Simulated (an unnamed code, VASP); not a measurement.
# NbAgO3: VASP beside the unnamed code, part 3 of 3

Wanted: the spread between two codes on one cell, functional and k mesh. The cell is taken from a series of runs on this material, whose earlier steps may have relaxed, scaled, displaced or heated it; both programs get it as it stands.

VASP 6.6.1 and the unnamed code.

So far: Set-up; VASP: zone-centre phonons, PBEsol.

## 3. The unnamed code: zone-centre phonons, PBEsol

Level of this step: the unnamed code beside VASP: Kohn-Sham DFT, plane waves, PBEsol (unnamed code).

The unnamed code runs on its PAW soft_1 files.

The same cell, functional and mesh now go to the unnamed code, which takes its cutoff from its data sets.

input.yaml reads:

```yaml
crystal:
  lattice:
    - [3.9096079786, 0.0, 0.0]
    - [0.0, 2.8169093511, 2.8200187352]
    - [0.0, -2.8169093511, 2.8200187352]
  atoms:
    - { symbol: Nb, position: [0.0, 0.9849490731, 0.9849490731] }
    - { symbol: Ag, position: [0.5, 0.4856678996, 0.4856678996] }
    - { symbol: O, position: [0.5, 0.0298914656, 0.0298914656] }
    - { symbol: O, position: [0.0, 0.5155327842, 0.0177697276] }
    - { symbol: O, position: [0.0, 0.0177697276, 0.5155327842] }
kpoints:
  mp_grid: { grid: [8, 8, 8] }
hamiltonian:
  xc: pbesol
  pseudopotentials: { kind: paw, paw: { folder: soft_1 }, xc_functional: pbe }
scf:
  occupations: { method: fixed }
output:
  eigenvalues: true
phonons:
  method: dfpt
  dielectric: true
  rigid_motions: translations
  raman: true
```

Command:

```console
$ dft run input.yaml --threads 4 --pin off --max-ram 10240MiB --backend cpu --events-out ev --progress --plain --runs-dir out
```

Numbers of over 12 decimals in the logs are rounded to 6 here.

The log of the run:

```text
Engine: dft, aarch64-unknown-linux-gnu
Pseudopotentials: kind: paw
Pseudopotential: Nb, paw, valence charge 13, recommended cutoff 420 eV (normal), soft_1/Nb.paw
Pseudopotential: Ag, paw, valence charge 19, recommended cutoff 420 eV (normal), soft_1/Ag.paw
Pseudopotential: O, paw, valence charge 6, recommended cutoff 420 eV (normal), soft_1/O.paw
Functional definition: PBEsol
  exchange = pbesol_x
  correlation = pbesol_c
Crystal: 5 atoms, lattice volume = 62.114 Å³
Basis set: ecut = 420 eV, 1229 PW (Γ), exchange–correlation on 54×54×54 points (8 copies of the dense FFT grid, shifted against one another)
Bands: 30, of which v1, the nominal top of the filled ones, is band 25 counted from 1 (24 counted from 0)
Symmetry: 4 space group operations
k-points: 260 of 512 (irreducible under 1 space group operation, time reversal used)
Non-local potential: Nb, projectors of the file, l = 0: 3, l = 1: 2, l = 2: 2, l = 3: 1
Non-local potential: Ag, projectors of the file, l = 0: 3, l = 1: 2, l = 2: 2, l = 3: 1
Non-local potential: O, projectors of the file, l = 0: 2, l = 1: 2, l = 2: 1
PAW form: soft (Blöchl's): semilocal exchange-correlation on the pseudo side does not see the compensation charge
PAW frozen core: Nb, regenerated for the run's functional, and the local potential with it (the file was generated under x = pbe(κ = 0.804, μ = 0.219515), c = pbe(β = 0.066725))
PAW frozen core: Ag, regenerated for the run's functional, and the local potential with it (the file was generated under x = pbe(κ = 0.804, μ = 0.219515), c = pbe(β = 0.066725))
PAW frozen core: O, regenerated for the run's functional, and the local potential with it (the file was generated under x = pbe(κ = 0.804, μ = 0.219515), c = pbe(β = 0.066725))
PAW one-centre angular grid: Nb, 590 points (default); XC on 64 Gauss nodes
PAW one-centre angular grid: Ag, 590 points (default); XC on 64 Gauss nodes
PAW one-centre angular grid: O, 110 points (default); XC on 64 Gauss nodes
Initial density: superposition of atomic densities (chi_scale 0.1, normalization cell, long waves kept (reshape's long-wave potential 0.01 eV rms))
Initial wavefunctions: pseudopotential atomic-orbital guess
Functional: x = pbesol(κ = 0.804, μ = 0.123457), c = pbesol(β = 0.046)
SCF iter   1: F=—  HF=-13702.967408 eV  |F-HF|=—  |Δ(HF+E_count)|=         —  Δρ=8.10e-2  dr2=4.43e0  ethr=3.10e-3  ⟨swp⟩=4.0  Hψ=24947  notcnv=0  defer=413
preconditioner: auto → Resta (q_TF=auto, 2.631 Å⁻¹)  ε∞=5.3  [insulator: Δε(μ)=1.517 eV  Ē_g=14.303 eV  n_scr=18 (ndim 8)  ℏωp=29.8 eV  f_vac=0.000  ε∞_Penn≈5.3]
SCF iter   2: F=—  HF=-13701.943411 eV  |F-HF|=—  |Δ(HF+E_count)|=    1.02e0  Δρ=3.74e-2  dr2=4.42e-1  ethr=3.10e-3  ⟨swp⟩=2.7  Hψ=17053  notcnv=0  defer=313
SCF iter   3: F=—  HF=-13701.877793 eV  |F-HF|=—  |Δ(HF+E_count)|=   6.56e-2  Δρ=1.51e-2  dr2=9.33e-2  ethr=8.84e-4  ⟨swp⟩=2.1  Hψ=11664  notcnv=0  defer=709
SCF iter   4: F=—  HF=-13701.874992 eV  |F-HF|=—  |Δ(HF+E_count)|=   2.80e-3  Δρ=4.82e-3  dr2=8.67e-3  ethr=1.87e-4  ⟨swp⟩=2.2  Hψ=13112  notcnv=0  defer=771
SCF iter   5: F=—  HF=-13701.874652 eV  |F-HF|=—  |Δ(HF+E_count)|=   3.40e-4  Δρ=1.19e-3  dr2=5.30e-4  ethr=1.73e-5  ⟨swp⟩=2.0  Hψ=11702  notcnv=0  defer=780
SCF iter   6: F=—  HF=-13701.874841 eV  |F-HF|=—  |Δ(HF+E_count)|=   1.88e-4  Δρ=4.04e-4  dr2=7.52e-5  ethr=1.06e-6  ⟨swp⟩=2.0  Hψ=14092  notcnv=0  defer=780
SCF iter   7: F=—  HF=-13701.874861 eV  |F-HF|=—  |Δ(HF+E_count)|=   2.09e-5  Δρ=2.72e-4  dr2=3.67e-5  ethr=1.50e-7  ⟨swp⟩=2.0  Hψ=11786  notcnv=0  defer=260
SCF iter   8: F=—  HF=-13701.874853 eV  |F-HF|=—  |Δ(HF+E_count)|=   8.03e-6  Δρ=8.92e-5  dr2=4.03e-6  ethr=7.34e-8  ⟨swp⟩=2.3  Hψ=10620  notcnv=0  defer=260
SCF iter   9: F=—  HF=-13701.874858 eV  |F-HF|=—  |Δ(HF+E_count)|=   4.65e-6  Δρ=1.70e-5  dr2=1.52e-7  ethr=8.07e-9  ⟨swp⟩=2.1  Hψ=11043  notcnv=0  defer=260
SCF iter  10: F=—  HF=-13701.874858 eV  |F-HF|=—  |Δ(HF+E_count)|=   4.41e-8  Δρ=2.25e-6  dr2=2.85e-9  ethr=3.03e-10  ⟨swp⟩=2.0  Hψ=11533  notcnv=0  defer=260
SCF iter  11: F=—  HF=-13701.874858 eV  |F-HF|=—  |Δ(HF+E_count)|=  6.57e-10  Δρ=6.70e-7  dr2=2.54e-10  ethr=5.71e-12  ⟨swp⟩=2.0  Hψ=13991  notcnv=0  defer=260
SCF iter  12: F=-13701.874858 eV  HF=-13701.874858 eV  |F-HF|=3.64e-12  |Δ(HF+E_count)|=  2.36e-11  Δρ=1.55e-7  dr2=1.13e-11  ethr=1.00e-12  ⟨swp⟩=11.8  Hψ=42204  notcnv=0
SCF 1 converged in 12 iterations: F = -13701.874858 eV  dr2 = 1.13e-11
  greatest PAW one-centre occupation: 1.000 electrons in one spin orbital (limit 2), on the Ag atom at site 1 (counted from 0), in its partial waves of l = 0
NSCF: frozen V_eff on 2 k-points
[...]
SCF iter   6: F=—  HF=-13701.858578 eV  |F-HF|=—  |Δ(HF+E_count)|=  3.97e-10  Δρ=2.11e-6  dr2=2.51e-9  ethr=2.09e-11
SCF iter   7: F=—  HF=-13701.858578 eV  |F-HF|=—  |Δ(HF+E_count)|=  3.57e-10  Δρ=8.23e-7  dr2=3.95e-10  ethr=5.03e-12
SCF iter   8: F=-13701.858578 eV  HF=-13701.858578 eV  |F-HF|=0.00e0  |Δ(HF+E_count)|=  5.09e-11  Δρ=1.85e-7  dr2=2.69e-11  ethr=1.00e-12
SCF 1 converged in 8 iterations: F = -13701.858578 eV  dr2 = 2.69e-11
DFPT response loops at Γ: preconditioner auto → none (the input reference at scf.mixing.eps_inf says where Resta's filter doesn't serve); β = 0.50; Broyden in place of MSR1
[...]
E_ewald      = -5037.274273
  E_core_change = 0.617313  (= ΣΔE_core)
  E_smearing   = -0.000000  (= −TS)
  E_closure    = -0.000000  (closes the sum)
  Σ components = -13701.874858   (vs F -13701.874858, Δ=0.00e0)
--- Band table (eV; the first three rows and the last of 260) ---
  k-point 0: bands = [... 21 lower, 9.2126, 9.3514, 9.4280, 9.5383, 12.2044, 12.4589, 12.9521, 13.1501, ... 1 higher]
  k-point 1: bands = [... 21 lower, 9.2157, 9.5145, 9.5977, 9.7484, 12.5755, 12.6021, 13.1579, 13.3117, ... 1 higher]
  k-point 2: bands = [... 21 lower, 9.1942, 9.8818, 9.9277, 10.0673, 12.7186, 13.4737, 13.7974, 13.8940, ... 1 higher]
  k-point 259: bands = [... 21 lower, 9.2770, 10.1722, 10.2277, 10.3319, 13.6999, 15.7036, 15.8781, 15.9269, ... 1 higher]
--- Phonons (Γ-DFPT): 12 representative perturbations + reference, on 260 of 512 k-points (Σ response iterations 38) ---
  k mesh reduced under 1 symmetry operation, with k and −k counted as one. Each operation leaves every solved perturbation unchanged. A smaller set is not considered because the run solves the response to a homogeneous field
  ASR residual: 1.136e-4 → 0.000e0 eV/Å²; symmetrization residual: 1.312e-5 eV/Å²
  ASR residual per site (eV/Å²): 8.44e-5 1.24e-5 1.14e-4 1.09e-5 1.09e-5
  Γ frequencies (cm⁻¹): 0.00 0.00 0.00 51.70 59.77 74.88 75.34 133.10 157.21 182.27 201.55 233.50 519.75 553.33 607.82
  ε∞ (high-frequency dielectric tensor):
        7.165563    -0.000000     0.000000
       -0.000000     6.852057     0.000000
        0.000000     0.000000     6.383532
  ε⁰ (static dielectric tensor: ions relaxed, cell fixed):
      576.543292    -0.000000     0.000000
       -0.000000    61.583393     0.000000
        0.000000     0.000000    34.010330
  ε⁰ − ε∞ (ionic part):
      569.377729    -0.000000     0.000000
       -0.000000    54.731336     0.000000
        0.000000     0.000000    27.626798
  softest optical mode at Γ: 51.70 cm⁻¹; the repairs (sum rule, projections) moved no ω² at Γ by more than (2.31 cm⁻¹)²
  Born effective charges Z* (e; rows j = field, columns β = displacement):
    site 0:
         8.93885   -0.00000    0.00000
        -0.00000    8.25658    0.00000
         0.00000    0.00000    7.31911
    site 1:
         1.53445   -0.00000    0.00000
        -0.00000    1.58543   -0.00000
         0.00000    0.00000    1.53147
    site 2:
        -7.02815    0.00000    0.00000
         0.00000   -1.59217   -0.00000
         0.00000    0.00000   -1.72035
    site 3:
        -1.72257    0.00000   -0.00000
        -0.00000   -4.12492   -2.30324
        -0.00000   -2.16576   -3.56512
    site 4:
        -1.72257    0.00000   -0.00000
         0.00000   -4.12492    2.30324
        -0.00000    2.16576   -3.56512
  Z* charge neutrality: 2.355e-3 e pre-enforcement
  solved inside a basis spanned on kpoints, on 10×8×8 k-points: ε∞ is read to err by 2.2e-2, Z* by 3.4e-2 e (field_mesh: kpoints solves on kpoints); Z* is corrected for what the basis lacks
  Raman tensors (in the event stream and the table raman_tensors.tsv): an entry may err by 8.4e-1 Å², one of the second-order susceptibility by 7.5e-1 pm/V (basis, points and sum rule); their sum over the sites missed zero by 2.291e-4 Å² ahead of its enforcement
  optical modes at Γ without the LO–TO term, one row a degenerate level:
      ω (cm⁻¹)  modes    IR ((D/Å)²/amu)  static Raman (Å⁴/amu)  depolarisation
         51.70      1            29.6086                87.4740           0.750
         59.77      1             1.9768                 0.4649           0.750
         74.88      1             0.8730                 2.1100           0.729
         75.34      1            30.4090               109.1041           0.750
        133.10      1             0.0025                 9.3695           0.750
        157.21      1             0.0000                74.7318           0.750
        182.27      1             0.0956                89.4972           0.730
        201.55      1            35.9493               241.5552           0.750
        233.50      1            29.6680               786.5157           0.014
        519.75      1            40.1135               146.5303           0.750
        553.33      1            47.5642               510.6333           0.750
        607.82      1            37.6190              3078.0072           0.013
  optical modes at Γ + LO–TO along q̂ = [1.0000, 0.0000, 0.0000]:
      ω (cm⁻¹)  modes    IR ((D/Å)²/amu)  static Raman (Å⁴/amu)  depolarisation
         59.77      1             1.9768                 0.4649           0.750
         64.35      1             0.0016                 0.4350           0.750
         74.88      1             0.8730                 2.1100           0.729
        133.10      1             0.0025                 9.3695           0.750
        157.21      1             0.0000                74.7318           0.750
        182.27      1             0.0956                89.4972           0.730
        201.55      1            35.9493               241.5552           0.750
        233.50      1            29.6680               786.5157           0.014
        356.34      1             7.3309                 1.3121           0.750
        553.33      1            47.5642               510.6333           0.750
        607.82      1            37.6190              3078.0072           0.013
        791.96      1            92.7986                35.1571           0.750
  optical modes at Γ + LO–TO along q̂ = [0.0000, 1.0000, 0.0000]:
      ω (cm⁻¹)  modes    IR ((D/Å)²/amu)  static Raman (Å⁴/amu)  depolarisation
[...]
optical modes at Γ + LO–TO along q̂ = [0.0000, 0.0000, 1.0000]:
      ω (cm⁻¹)  modes    IR ((D/Å)²/amu)  static Raman (Å⁴/amu)  depolarisation
[...]
133.10      1             0.0025                 9.3695           0.750
        157.21      1             0.0000                74.7318           0.750
        182.42      1             0.0012                82.9839           0.748
        201.55      1            35.9493               241.5552           0.750
        375.45      1             7.2805                 2.6735           0.039
        519.75      1            40.1135               146.5303           0.750
        553.33      1            47.5642               510.6333           0.750
        805.69      1            60.9381              2097.5291           0.018
[key lines of the parts left out:]
SCF converged after 12 iterations
Free energy (F): -13701.874858 eV
Fermi energy:    10.550535 eV
```

Wall time 9.9 min (4 threads of Arm Neoverse V2, shared host); peak memory 2.2 GiB.

The column dr2 measures how far the density is from self-consistency, as an energy; F and HF (Harris–Foulkes) agree once it is small.

## 4. Comparison

Known differences besides the potentials themselves: fixed occupations in the unnamed code, narrow Gaussian smearing in VASP; the data sets hold 50 valence electrons in the unnamed code (on its PAW soft_1 files) and 42 in VASP; the cutoff is 420 eV in the unnamed code and 600 eV in VASP; the unnamed code makes its cores anew for this functional, VASP keeps those of its PBE data sets. Total energies have different zeros and are not compared.

Both answers:

```tsv
quantity	unnamed code	VASP	difference
ε∞ xx	7.17	7.16	+0.05 %
ε∞ yy	6.85	6.83	+0.28 %
ε∞ zz	6.38	6.36	+0.35 %
Born charge of Nb1 (mean of the diagonal) (e)	8.17	8.16	+0.01
Born charge of Ag2 (mean of the diagonal) (e)	1.55	1.54	+0.01
Born charge of O3 (mean of the diagonal) (e)	-3.45	-3.44	0.00
optical mode 1 (cm⁻¹)	51.7	55.0	-6.00 %
optical mode 2 (cm⁻¹)	59.8	59.8	-0.03 %
optical mode 3 (cm⁻¹)	74.9	74.8	+0.12 %
optical mode 4 (cm⁻¹)	75.3	81.9	-7.96 %
optical mode 5 (cm⁻¹)	133.1	134.8	-1.28 %
optical mode 6 (cm⁻¹)	157.2	157.4	-0.09 %
optical mode 7 (cm⁻¹)	182.3	183.5	-0.66 %
optical mode 8 (cm⁻¹)	201.6	207.0	-2.63 %
optical mode 9 (cm⁻¹)	233.5	237.7	-1.75 %
optical mode 10 (cm⁻¹)	519.8	521.4	-0.31 %
optical mode 11 (cm⁻¹)	553.3	558.4	-0.91 %
optical mode 12 (cm⁻¹)	607.8	612.6	-0.78 %
```

Modes are paired by rising frequency, not by their patterns, so a pair may set unlike modes beside each other; they are those without the splitting of longitudinal modes.

## 5. Summary of results

| Quantity | Value |
| --- | --- |
| r.m.s. difference of the optical zone-centre modes, each program's sorted by frequency (zone-centre phonons, PBEsol) | 3.6 cm⁻¹ |
| difference in optical mode 4 (zone-centre phonons, PBEsol) | -8.0 % |

What this shows: The r.m.s. difference of the optical zone-centre modes, each program's sorted by frequency is 3.6 cm⁻¹ (zone-centre phonons, PBEsol). The data sets hold unlike numbers of valence electrons (50 in the unnamed code and 42 in VASP), so part of the differences may come from the potentials. Among the rows given in per cent, the largest difference of the zone-centre phonons, PBEsol pair is in optical mode 4, -8.0 %. Such differences can come from data sets, numerical settings and the points named under the comparisons, not from the functional's error against experiment.

[Lines on the potential files, build, host, timing and source positions are cut from VASP's logs without a mark.]

[Logs are printed without paths, hosts, clocks, repeated set-up lines and the standing remarks that a program may print on its own settings, such as how far it seeks lower states.]

[Hosts, paths, dates, database ids (printed as entryN), source tags and the programs' standing remarks are cut or masked in the printed files.]

[VASP runs that did not converge can be left out without a line of their own.]
